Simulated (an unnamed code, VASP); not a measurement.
## CdTe in two plane-wave programs

Aim: how closely do two programs agree when they are given the same cell, functional and k mesh? The cell is taken from a series of VASP runs on this material, whose earlier steps may have relaxed, scaled or displaced it; both programs get it as it stands.

Main program and level: unnamed code; plane waves, with VASP 6.6.1 beside it; zone-centre phonons at PBEsol with D3(BJ) and relaxation of cell and atoms at HSE06.

### 1. Set-up

The structure is cubic, space group F-43m (No. 216). Conventional cell: a = 6.416 Å, b = 6.416 Å, c = 6.416 Å, α = 90.00°, β = 90.00°, γ = 90.00°. Nearest to Te lie 4 Cd at 2.78 Å. Cd has 4 Te at 2.78 Å nearest. Farther neighbours and most contacts between anions are not listed.

### 2. VASP: zone-centre phonons, PBEsol with D3(BJ)

Second derivatives magnify differences that forces hide, and they need a tight electronic threshold.

Lines of VASP's logs that name or quote its potential files are left out.

INCAR

```
SYSTEM = CdTe
PREC = Accurate
ENCUT = 450
EDIFF = 1E-08
NELM = 100
ISMEAR = 0
SIGMA = 0.03
LREAL = .FALSE.
ALGO = Normal
GGA = PS
IVDW = 12
NBANDS = 15
LORBIT = 11
LWAVE = .FALSE.
LCHARG = .FALSE.
KPAR = 2
IBRION = 6
NFREE = 2
POTIM = 0.015
NSW = 1
ISIF = 2
```

POSCAR

```
CdTe
1.0
    0.0000000000      3.2078833395      3.2078833395
    3.2078833395      0.0000000000      3.2078833395
    3.2078833395      3.2078833395      0.0000000000
Te Cd
1 1
Direct
    0.7500000000      0.7500000000      0.7500000000
    0.0000000000      0.0000000000      0.0000000000
```

KPOINTS

```
Automatic mesh
0
Gamma
6 6 6
0 0 0
```

The projector-augmented-wave data sets are Te and Cd (PBE family, release 64).

Launch:

```sh
> mpirun -np 2 vasp_std
```

Numbers of over 12 decimals in the logs are rounded to 6 here.

The log of the run:

```text
[banner, memory and clock lines left out]
running    2 mpi-ranks, on    1 nodes
 distrk:  each k-point on    1 cores,    2 groups
 distr:  one band on    1 cores,    1 groups

 POSCAR found type information on POSCAR TeCd
 POSCAR found :  2 types and       2 ions
|                                                                             |
|               ----> ADVICE to this user running VASP <----                  |
|                                                                             |
|     You enforced a specific xc type in the INCAR file but a different       |
|     [... a line on the potential file left out ...]
|     I HOPE YOU KNOW WHAT YOU ARE DOING!                                     |
|                                                                             |

 LDA part: xc-table for (Slater+PW92), standard interpolation
 POSCAR, INCAR and KPOINTS ok, starting setup
 FFT: planning ... GRIDC
 FFT: planning ... GRID_SOFT
 FFT: planning ... GRID
 WAVECAR not read
 entering main loop
       N       E                     dE             d eps       ncg     rms          rms(c)
DAV:   1     0.932663943823E+02    0.93266E+02   -0.78022E+03   480   0.935E+02
DAV:   2    -0.234424118653E+01   -0.95611E+02   -0.91705E+02   543   0.239E+02
DAV:   3    -0.569667537932E+01   -0.33524E+01   -0.33476E+01   592   0.473E+01
DAV:   4    -0.572723067767E+01   -0.30555E-01   -0.30554E-01   713   0.380E+00
DAV:   5    -0.572729895529E+01   -0.68278E-04   -0.68277E-04   613   0.172E-01    0.581E+00
DAV:   6    -0.548852507101E+01    0.23877E+00   -0.46151E-01   536   0.910E+00    0.479E+00
DAV:   7    -0.547007238739E+01    0.18453E-01   -0.10891E-01   571   0.230E+00    0.190E+00
DAV:   8    -0.546915312518E+01    0.91926E-03   -0.10601E-02   543   0.126E+00    0.529E-01
DAV:   9    -0.546912726964E+01    0.25856E-04   -0.75329E-04   564   0.311E-01    0.129E-01
DAV:  10    -0.546915491665E+01   -0.27647E-04   -0.10764E-04   578   0.997E-02    0.572E-02
DAV:  11    -0.546917804827E+01   -0.23132E-04   -0.48932E-05   544   0.457E-02    0.405E-02
DAV:  12    -0.546917583691E+01    0.22114E-05   -0.43846E-06   543   0.158E-02    0.207E-02
DAV:  13    -0.546917568999E+01    0.14692E-06   -0.51038E-07   606   0.379E-03    0.125E-02
DAV:  14    -0.546917558634E+01    0.10364E-06   -0.55269E-07   530   0.566E-03    0.383E-03
DAV:  15    -0.546917557014E+01    0.16207E-07   -0.59784E-08   599   0.227E-03    0.270E-03
DAV:  16    -0.546917560410E+01   -0.33968E-07   -0.23416E-09   289   0.302E-04    0.166E-03
DAV:  17    -0.546917562789E+01   -0.23784E-07   -0.25607E-09   352   0.403E-04    0.408E-04
DAV:  18    -0.546917563124E+01   -0.33472E-08   -0.32412E-10   282   0.108E-04
   1 F= -.61606931E+01 E0= -.61606931E+01  d E =-.813572E-14
[...]
2 F= -.61601251E+01 E0= -.61601251E+01  d E =-.121886E-12
[...]
3 F= -.61601252E+01 E0= -.61601252E+01  d E =-.121824E-12
[...]
4 F= -.61601206E+01 E0= -.61601206E+01  d E =-.121666E-12
 Finite differences progress:
  Degree of freedom:   2/  2
  Displacement:        1/  2
  Total:               3/  4
 bond charge predicted
       N       E                     dE             d eps       ncg     rms          rms(c)
DAV:   1    -0.546620254903E+01    0.24008E-02   -0.62100E+00  1380   0.160E+01    0.226E-01
DAV:   2    -0.546864591945E+01   -0.24434E-02   -0.25613E-02  1758   0.121E+00    0.994E-02
DAV:   3    -0.546861788475E+01    0.28035E-04   -0.22145E-04  1709   0.120E-01    0.624E-02
DAV:   4    -0.546860244156E+01    0.15443E-04   -0.69522E-05  1660   0.548E-02    0.145E-02
DAV:   5    -0.546860340935E+01   -0.96779E-06   -0.33869E-06  1709   0.116E-02    0.523E-03
DAV:   6    -0.546860325744E+01    0.15191E-06   -0.76722E-07  1688   0.583E-03    0.264E-03
DAV:   7    -0.546860331768E+01   -0.60243E-07   -0.11107E-07  1639   0.227E-03    0.528E-04
DAV:   8    -0.546860332387E+01   -0.61877E-08   -0.72188E-09  1362   0.557E-04
   5 F= -.61601206E+01 E0= -.61601206E+01  d E =-.121943E-12
 Finite differences progress:
  Degree of freedom:   2/  2
  Displacement:        2/  2
  Total:               4/  4
```

Parts of OUTCAR (step 2):

```text
ion  position               nearest neighbor table
   1  0.750  0.750  0.750-   2 2.78   2 2.78   2 2.78   2 2.78
   2  0.000  0.000  0.000-   1 2.78   1 2.78   1 2.78   1 2.78

  LATTYP: Found a face centered cubic cell.
 ALAT       =     6.4157666790

 Subroutine GETGRP returns: Found 24 space group operations
 (whereof 24 operations were pure point group operations)

The static configuration has the point symmetry T_d .

 Found     16 irreducible k-points:

   k-points           NKPTS =     16   k-points in BZ     NKDIM =     16   number of bands    NBANDS=     15

   dimension x,y,z NGX =    32 NGY =   32 NGZ =   32
   dimension x,y,z NGXF=    64 NGYF=   64 NGZF=   64

   ENCUT  =  450.0 eV  33.07 Ry    5.75 a.u.   7.85  7.85  7.85*2*pi/ulx,y,z

   NELECT =      18.0000    total number of electrons

 k-points in reciprocal lattice and weights: Automatic mesh
   0.00000000  0.00000000  0.00000000       0.005
   0.16666667  0.00000000  0.00000000       0.037
   0.33333333  0.00000000  0.00000000       0.037
   0.50000000  0.00000000  0.00000000       0.019
   0.16666667  0.16666667  0.00000000       0.028
   0.33333333  0.16666667  0.00000000       0.111
   0.50000000  0.16666667  0.00000000       0.111
  -0.33333333  0.16666667  0.00000000       0.111
  -0.16666667  0.16666667  0.00000000       0.056
[...]
-0.33333333  0.33333333  0.16666667       0.111
  -0.33333333  0.50000000  0.16666667       0.056

 Edisp (eV)   -0.69152

 average (electrostatic) potential at core
       1 -91.0317       2 -38.7698

 E-fermi :   2.6434

 k-point     1 :       0.0000    0.0000    0.0000
  band No.  band energies     occupation
    ...
      5      -5.5884      2.00000
      6      -5.5883      2.00000
      7       2.4841      2.00000
      8       2.4966      2.00000
      9       2.5082      2.00000
     10       3.2470      0.00000
     11       7.0057      0.00000
     12       7.0155      0.00000
     13       7.0263      0.00000
     14       9.8318      0.00000
    ...

 k-point     2 :       0.1667    0.0000    0.0000
  band No.  band energies     occupation
    ...
      5      -5.5901      2.00000
      6      -5.5898      2.00000
      7       0.6702      2.00000
      8       2.2412      2.00000
      9       2.2620      2.00000
     10       4.3522      0.00000
     11       7.1570      0.00000
     12       7.3578      0.00000
     13       7.3851      0.00000
     14      10.8273      0.00000
    ...

 k-point     3 :       0.3333    0.0000    0.0000
  band No.  band energies     occupation
    ...
      5      -5.5853      2.00000
      6      -5.4995      2.00000
      7      -1.2692      2.00000
      8       1.8258      2.00000
      9       1.8549      2.00000
     10       4.3838      0.00000
     11       7.6353      0.00000
     12       7.6849      0.00000
     13       8.7423      0.00000
     14      10.4257      0.00000
    ...

 Edisp (eV)   -0.69152

  Total      -0.01109    -0.00897    -0.00897     0.00000     0.10616     0.00000
  in kB      -0.26923    -0.21764    -0.21764     0.00000     2.57614     0.00000
  external pressure =       -0.23 kB  Pullay stress =        0.00 kB

  energy-cutoff  :      450.00
  volume of cell :       66.02
      direct lattice vectors                 reciprocal lattice vectors
     0.000000000  3.207883339  3.207883339    -0.155866017  0.155866017  0.155866017
     3.207883339  0.000000000  3.207883339     0.155866017 -0.155866017  0.155866017
     3.207883339  3.207883339  0.000000000     0.155866017  0.155866017 -0.155866017

 POSITION                                       TOTAL-FORCE (eV/Angst)
 -----------------------------------------------------------------------------------
      4.81183      4.81183      4.81183        -0.075899      0.000000      0.000000
     -0.01500      0.00000      0.00000         0.075899      0.000000      0.000000
 -----------------------------------------------------------------------------------
    total drift:                                0.000425      0.000000      0.000000

  FREE ENERGIE OF THE ION-ELECTRON SYSTEM (eV)
  ---------------------------------------------------
  free  energy   TOTEN  =        -6.1601205790 eV

  energy  without entropy=       -6.1601205790  energy(sigma->0) =       -6.16012058

 Eigenvectors and eigenvalues of the dynamical matrix
 ----------------------------------------------------

   1 f  =    4.547629 THz    28.573593 2PiTHz  151.692562 cm-1    18.807472 meV
             X         Y         Z           dx          dy          dz
      4.811825  4.811825  4.811825    -0.683834   -0.000000    0.000000
      0.000000  0.000000  0.000000     0.729637    0.000000   -0.000000

   2 f  =    4.547629 THz    28.573593 2PiTHz  151.692562 cm-1    18.807472 meV
             X         Y         Z           dx          dy          dz
      4.811825  4.811825  4.811825     0.000000   -0.683834   -0.000000
      0.000000  0.000000  0.000000    -0.000000    0.729637   -0.000000

   3 f  =    4.547629 THz    28.573593 2PiTHz  151.692562 cm-1    18.807472 meV
             X         Y         Z           dx          dy          dz
      4.811825  4.811825  4.811825     0.000000    0.000000   -0.683834
      0.000000  0.000000  0.000000     0.000000    0.000000    0.729637

   4 f/i=    0.003319 THz     0.020853 2PiTHz    0.110703 cm-1     0.013725 meV
             X         Y         Z           dx          dy          dz
      4.811825  4.811825  4.811825    -0.398011    0.063913    0.608172
      0.000000  0.000000  0.000000    -0.373026    0.059901    0.569994

   5 f/i=    0.003319 THz     0.020853 2PiTHz    0.110703 cm-1     0.013725 meV
             X         Y         Z           dx          dy          dz
      4.811825  4.811825  4.811825    -0.392844   -0.582829   -0.195843
      0.000000  0.000000  0.000000    -0.368183   -0.546242   -0.183549

   6 f/i=    0.003319 THz     0.020853 2PiTHz    0.110703 cm-1     0.013725 meV
             X         Y         Z           dx          dy          dz
      4.811825  4.811825  4.811825    -0.468649    0.434276   -0.352340
      0.000000  0.000000  0.000000    -0.439229    0.407014   -0.330222

 ELASTIC MODULI CONTR FROM IONIC RELAXATION (kBar)
 Direction    XX          YY          ZZ          XY          YZ          ZX
 --------------------------------------------------------------------------------
 XX          -0.0000      0.0000      0.0000      0.0000     -0.0000     -0.0000
 YY           0.0000     -0.0000     -0.0000      0.0000      0.0000     -0.0000
 ZZ           0.0000     -0.0000     -0.0000     -0.0000      0.0000     -0.0000
 XY           0.0000      0.0000     -0.0000   -240.3896      0.0000      0.0000
 YZ          -0.0000      0.0000      0.0000      0.0000   -240.3896     -0.0000
 ZX          -0.0000     -0.0000     -0.0000      0.0000     -0.0000   -240.3896
 --------------------------------------------------------------------------------

 total charge
# of ion       s       p       d       tot
------------------------------------------
    1        1.350   2.064   0.024   3.437
    2        0.478   0.337   9.526  10.342
--------------------------------------------------
tot          1.828   2.401   9.550  13.779

[... 3 further parts left out ...]
```

CONTCAR:

```
CdTe
   1.00000000000000
     0.0000000000000000    3.2078833394999999    3.2078833394999999
     3.2078833394999999    0.0000000000000000    3.2078833394999999
     3.2078833394999999    3.2078833394999999    0.0000000000000000
  Te              Cd
     1     1
Direct
     0.7500000000000000    0.7500000000000000    0.7500000000000000
     0.0023379902590750   -0.0023379902590750   -0.0023379902590750
```

The last energy, forces, stress and levels in OUTCAR belong to the last displaced cell, not to the cell of POSCAR.

### 3. The unnamed code: zone-centre phonons, PBEsol with D3(BJ)

The unnamed code runs on its default PAW (the set named soft_2) files.

The same cell, functional, mesh and smearing now go to the unnamed code, which takes its cutoff from its data sets.

input.yaml

```yaml
crystal:
  lattice:
    - [0.0, 3.2078833395, 3.2078833395]
    - [3.2078833395, 0.0, 3.2078833395]
    - [3.2078833395, 3.2078833395, 0.0]
  atoms:
    - { symbol: Te, position: [0.75, 0.75, 0.75] }
    - { symbol: Cd, position: [0.0, 0.0, 0.0] }
hamiltonian:
  xc: pbesol
  pseudopotentials: { kind: paw }
  dispersion: d3bj
kpoints:
  mp_grid: { grid: [6, 6, 6] }
scf:
  occupations: { method: gaussian, width: 0.03 }
phonons:
  method: dfpt
  qpoints: [[0, 0, 0]]
```

Launch:

```sh
> dft run input.yaml --threads 4 --pin off --max-ram 9216MiB --backend cpu --events-out ev --progress --plain --runs-dir out
```

The log of the run:

```text
zone centre: on kpoints.mp_grid the ground state, and the responses unless they are solved on pairs of k-points, stand on 30 of the mesh's 216 k-points, reduced under 8 symmetry operations, with k and −k counted as one. Each operation leaves every solved displacement unchanged or reverses it
Engine: dft, aarch64-unknown-linux-gnu
Pseudopotentials: kind: paw
Pseudopotential: Te, paw, valence charge 16, recommended cutoff 420 eV (normal), Te.paw
Pseudopotential: Cd, paw, valence charge 20, recommended cutoff 420 eV (normal), Cd.paw
Functional definition: PBEsol
  exchange = pbesol_x
  correlation = pbesol_c
Crystal: 2 atoms, lattice volume = 66.022 Å³
Basis set: ecut = 420 eV, 1243 PW (Γ), exchange–correlation on 64×64×64 points (8 copies of the dense FFT grid, shifted against one another)
Bands: 22, of which v1, the nominal top of the filled ones, is band 18 counted from 1 (17 counted from 0)
Symmetry: 24 space group operations
k-points: 30 of 216 (irreducible under 8 space group operations, time reversal used)
Non-local potential: Te, projectors of the file, l = 0: 2, l = 1: 2, l = 2: 2, l = 3: 2
Non-local potential: Cd, projectors of the file, l = 0: 3, l = 1: 2, l = 2: 2, l = 3: 1
PAW form: soft (Blöchl's): semilocal exchange-correlation on the pseudo side does not see the compensation charge
PAW frozen core: Te, regenerated for the run's functional, and the local potential with it (the file was generated under x = pbe(κ = 0.804, μ = 0.219515), c = pbe(β = 0.066725))
PAW frozen core: Cd, regenerated for the run's functional, and the local potential with it (the file was generated under x = pbe(κ = 0.804, μ = 0.219515), c = pbe(β = 0.066725))
PAW one-centre angular grid: Te, 590 points (default); XC on 64 Gauss nodes
PAW one-centre angular grid: Cd, 590 points (default); XC on 64 Gauss nodes
Initial density: superposition of atomic densities (neutral atoms: chi_scale 0, normalization atom), corrected by the library's trained network
Initial wavefunctions: pseudopotential atomic-orbital guess
Functional: x = pbesol(κ = 0.804, μ = 0.123457), c = pbesol(β = 0.046)
SCF iter   1: F=—  HF=-15087.021798 eV  |F-HF|=—  |Δ(HF+E_count)|=         —  Δρ=3.80e-3  dr2=1.20e-2  ethr=1.77e-3  ⟨swp⟩=6.3  Hψ=3136  notcnv=0
preconditioner: auto → none  [insulator: Δε(μ)=0.722 eV  Ē_g=11.419 eV  σ=0.030 eV  W_gap=1.00  n_scr=14 (ndim 8)  ℏωp=19.4 eV  f_vac=0.179  D(μ)=0.00/eV (n_scr^D=0)  ε∞_Penn≈3.9]
SCF iter   2: F=—  HF=-15087.017908 eV  |F-HF|=—  |Δ(HF+E_count)|=   3.89e-3  Δρ=9.05e-4  dr2=3.02e-4  ethr=3.32e-5  ⟨swp⟩=2.7  Hψ=1477  notcnv=0
SCF iter   3: F=—  HF=-15087.018075 eV  |F-HF|=—  |Δ(HF+E_count)|=   1.66e-4  Δρ=4.24e-4  dr2=7.59e-5  ethr=8.39e-7  ⟨swp⟩=2.0  Hψ=878  notcnv=0
SCF iter   4: F=—  HF=-15087.018138 eV  |F-HF|=—  |Δ(HF+E_count)|=   6.29e-5  Δρ=1.93e-4  dr2=2.54e-5  ethr=2.11e-7  ⟨swp⟩=2.6  Hψ=1072  notcnv=0
SCF iter   5: F=—  HF=-15087.018113 eV  |F-HF|=—  |Δ(HF+E_count)|=   2.42e-5  Δρ=2.22e-5  dr2=1.92e-7  ethr=7.05e-8  ⟨swp⟩=2.0  Hψ=903  notcnv=0
SCF iter   6: F=—  HF=-15087.018117 eV  |F-HF|=—  |Δ(HF+E_count)|=   3.65e-6  Δρ=7.44e-6  dr2=2.09e-8  ethr=5.34e-10  ⟨swp⟩=2.0  Hψ=1086  notcnv=0
SCF iter   7: F=—  HF=-15087.018117 eV  |F-HF|=—  |Δ(HF+E_count)|=   1.34e-8  Δρ=2.07e-6  dr2=1.60e-9  ethr=5.80e-11  ⟨swp⟩=2.0  Hψ=1016  notcnv=0
SCF iter   8: F=—  HF=-15087.018117 eV  |F-HF|=—  |Δ(HF+E_count)|=  1.75e-10  Δρ=1.68e-7  dr2=1.09e-11  ethr=4.45e-12  ⟨swp⟩=2.0  Hψ=1080  notcnv=0
SCF iter   9: F=-15087.018117 eV  HF=-15087.018117 eV  |F-HF|=5.46e-12  |Δ(HF+E_count)|=  7.28e-12  Δρ=2.30e-8  dr2=1.78e-13  ethr=1.00e-12  ⟨swp⟩=6.0  Hψ=2774  notcnv=0
SCF 1 converged in 9 iterations: F = -15087.018117 eV  dr2 = 1.78e-13
  greatest PAW one-centre occupation: 1.000 electrons in one spin orbital (limit 2), on the Cd atom at site 1 (counted from 0), in its partial waves of l = 0
DFPT response loops at Γ: preconditioner auto → none (the input reference at scf.mixing.eps_inf says where Resta's filter doesn't serve); β = 0.50; Broyden in place of MSR1
SCF converged after 9 iterations
Free energy (F): -15087.018117 eV
Harris-Foulkes:  -15087.018117 eV  (|F-HF|=5.46e-12)
Internal energy: -15087.018117 eV  (E = F + TS)
E sigma→0 (E₀):  -15087.018117 eV
Fermi energy:    8.135741 eV
--- Per-component energies (eV) ---
  E_band       = -780.869024
  E_kinetic    = 686.480575
  E_local      = -5356.202750  (includes V_loc(G=0)·N_el)
  E_nonlocal   = -271.218820
  E_hartree    = 2702.951172
  E_xc         = -299.039128
  E_vxc        = -325.527239  (∫ρ·V_xc dr)
  E_paw        = -8598.823402  (= ΣΔE_a)
  E_vpaw       = -920.302986  (= ΣTr[D̂ρ^β])
  E_aug_tail   = -0.000164  (compensation charges beyond the density's cutoff)
  E_ewald      = -3951.190660
  E_disp       = -0.691716  (pairwise vdW)
  E_core_change = 0.716775  (= ΣΔE_core)
  E_smearing   = -0.000000  (= −TS)
  E_closure    = 0.000000  (closes the sum)
  Σ components = -15087.018117   (vs F -15087.018117, Δ=0.00e0)
--- Band table (eV; the first three rows and the last of 30) ---
  k-point 0: bands = [... 14 lower, -0.3125, 7.7614, 7.7614, 7.7614, 8.5088, 12.3043, 12.3043, 12.3043]
  k-point 1: bands = [... 14 lower, -0.3140, 5.9514, 7.5161, 7.5161, 9.6100, 12.4239, 12.6587, 12.6587]
  k-point 2: bands = [... 14 lower, -0.2210, 4.0206, 7.1095, 7.1095, 9.6427, 12.9449, 12.9449, 13.9878]
  k-point 29: bands = [... 14 lower, 0.2743, 3.3599, 5.4065, 5.4888, 11.4272, 11.4766, 14.4354, 14.7130]
--- Phonons (Γ-DFPT): 2 representative perturbations + reference, on 30 of 216 k-points (Σ response iterations 7) ---
  k mesh reduced under 8 symmetry operations, with k and −k counted as one. Each operation leaves every solved displacement unchanged or reverses it
  ASR residual: 8.878e-5 → 0.000e0 eV/Å²; symmetrization residual: 1.663e-5 eV/Å²
  pairwise dispersion correction: d3bj (s6 = 1.0, s8 = 2.9491, a1 = 0.4466, a2_bohr = 6.1742), with the weights of each atom's references fixed at the reference crystal's, and the forces and stress that the weights' published response gives there kept as a pressure on the atom's counted neighbours (hamiltonian.dispersion)
  ASR residual per site (eV/Å²): 8.88e-5 2.22e-5
  Γ frequencies (cm⁻¹): 0.00 0.00 0.00 149.89 149.89 149.89
  non-analytic LO–TO correction: not included (Born effective charges unavailable; polar crystals: no LO–TO splitting at Γ)
--- Phonons (arbitrary-q DFPT): 1 explicit q-point ---
  q = [0, 0, 0] (of the zone-centre solve; hermiticity 6.74e-6, symmetrization 7.37e-13): -0.00 -0.00 0.00 149.89 149.89 149.89
  sum rule: each row above includes the acoustic sum rule's correction from the zone centre's row sums; it moved no ω² by more than (0.43 cm⁻¹)²
```

Run time: 4.4 s. Hardware: 4 threads of Arm Neoverse V1, shared host; peak memory 0.48 GiB.

In the SCF lines HF is the Harris–Foulkes energy and dr2 the Hartree energy of the density residual, in eV; the loop may stop once dr2 is under the threshold and the program's other checks hold. Hψ counts applications of the Hamiltonian.

(Part 1 of 2 ends here.)

[Lines on the potential files, build, host, timing and source positions are cut from VASP's logs without a mark.]

[Logs are printed without paths, hosts, clocks, repeated set-up lines and the standing remarks that a program may print on its own settings, such as how far it seeks lower states.]

[Hosts, paths, dates, database ids (printed as entryN), source tags and the programs' standing remarks are cut or masked in the printed files.]
